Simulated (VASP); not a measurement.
# Settings for Au: projections on local functions

Au, Fm-3m (no. 225), 1 atom in the cell. PBE, projections on local functions; PAW potentials Au (PBE set). VASP 6.6.1.

Wanted: filling of the local functions (per spin) within 0.005.

POSCAR:
```
Au
1.0
    0.0000000000      2.0350000000      2.0350000000
    2.0350000000      0.0000000000      2.0350000000
    2.0350000000      2.0350000000      0.0000000000
Au
1
Direct
    0.0000000000      0.0000000000      0.0000000000
```

The series start from Cutoff ENCUT (eV): 500; k mesh: 8 × 8 × 8. Each series keeps the choices made before it, and each single choice may use up half of a tolerance. Times cover all steps of a run.

## Cutoff ENCUT (eV)

| Cutoff ENCUT (eV) | Filling of the local functions (per spin), largest deviation | Time (s) |
|---|---|---|
| 300 | 0.0247 | 3.8 |
| 400 | 0.0143 | 5.4 |
| 500 | 0.0086 | 7.0 |
| 700 (reference) | 0.0000 | 13 |

## k mesh

| k mesh | Filling of the local functions (per spin), largest deviation | Time (s) |
|---|---|---|
| 5 × 5 × 5 | 0.0070 | 7.4 |
| 8 × 8 × 8 (reference) | 0.0000 | 13 |

## Question

The rows run from the loosest to the tightest. For each series: choose the loosest value from which every tighter one stays within half of the tolerance.

## Answer

- Cutoff ENCUT (eV): 700, the tightest run, since the next looser one is off by more than half of the tolerance (convergence isn't shown beyond it)
- k mesh: 8 × 8 × 8, the tightest run, since the next looser one is off by more than half of the tolerance (convergence isn't shown beyond it)

The chosen settings are those of the reference run.

Values of the reference run: Filling of the local functions (per spin): 0.4494, 0.1351, 0.1351, 0.1351, 0.841, 0.841, 0.8562, 0.841, 0.8562.

## The input

INCAR.step1:
```
SYSTEM = Au
PREC = Accurate ; ENCUT = 700
EDIFF = 1E-6 ; ISMEAR = 0
SIGMA = 0.05 ; LASPH = .TRUE.
LREAL = .FALSE. ; ALGO = Normal
NELM = 120 ; LWAVE = .TRUE.
LCHARG = .FALSE. ; NBANDS = 16
KPAR = 2 ; GGA = PE
LMAXMIX = 4
```

INCAR.step2:
```
SYSTEM = Au
ALGO = None
EDIFF = 1E-6
ENCUT = 700
GGA = PE
ISMEAR = 0
ISTART = 1
LASPH = .TRUE.
LCHARG = .FALSE.
LMAXMIX = 4
LOCPROJ = "1 : s : Pr
1 : p : Pr
1 : d : Pr"
LREAL = .FALSE.
LWAVE = .FALSE.
NBANDS = 16
NELM = 1
PREC = Accurate
SIGMA = 0.05
```

INCAR.step3:
```
SYSTEM = Au
ALGO = None
EDIFF = 1E-6
ENCUT = 700
GGA = PE
ISMEAR = 0
ISTART = 1
LASPH = .TRUE.
LCHARG = .FALSE.
LMAXMIX = 4
LOCPROJ = "1 : s : Hy 1 2.0
1 : p : Hy 1 2.0
1 : d : Hy 1 2.0"
LREAL = .FALSE.
LWAVE = .FALSE.
NBANDS = 16
NELM = 1
PREC = Accurate
SIGMA = 0.05
```

KPOINTS:
```
Automatic mesh
0
Gamma
  8 8 8
  0 0 0
```

Commands (each step's output is kept before the next begins):
```
cat potpaw_PBE.64/Au/POTCAR > POTCAR
cp INCAR.step1 INCAR
mpirun -np 2 vasp_std > vasp.out
cp INCAR.step2 INCAR
mpirun -np 1 vasp_std > vasp.out
cp INCAR.step3 INCAR
mpirun -np 1 vasp_std > vasp.out
```

Limits: VASP refuses the step with PAW projectors here (LPRJ_READER: function: 2 no projector for highest valence state with L=1 on species 1), and the others go on without it; the functions overlap and don't span all filled states, so the fillings needn't add up to the electrons.

The chosen input took VASP 6.6.1 13 s on 2 cores (Intel Xeon Platinum 8488C (Sapphire Rapids)), a shared host.
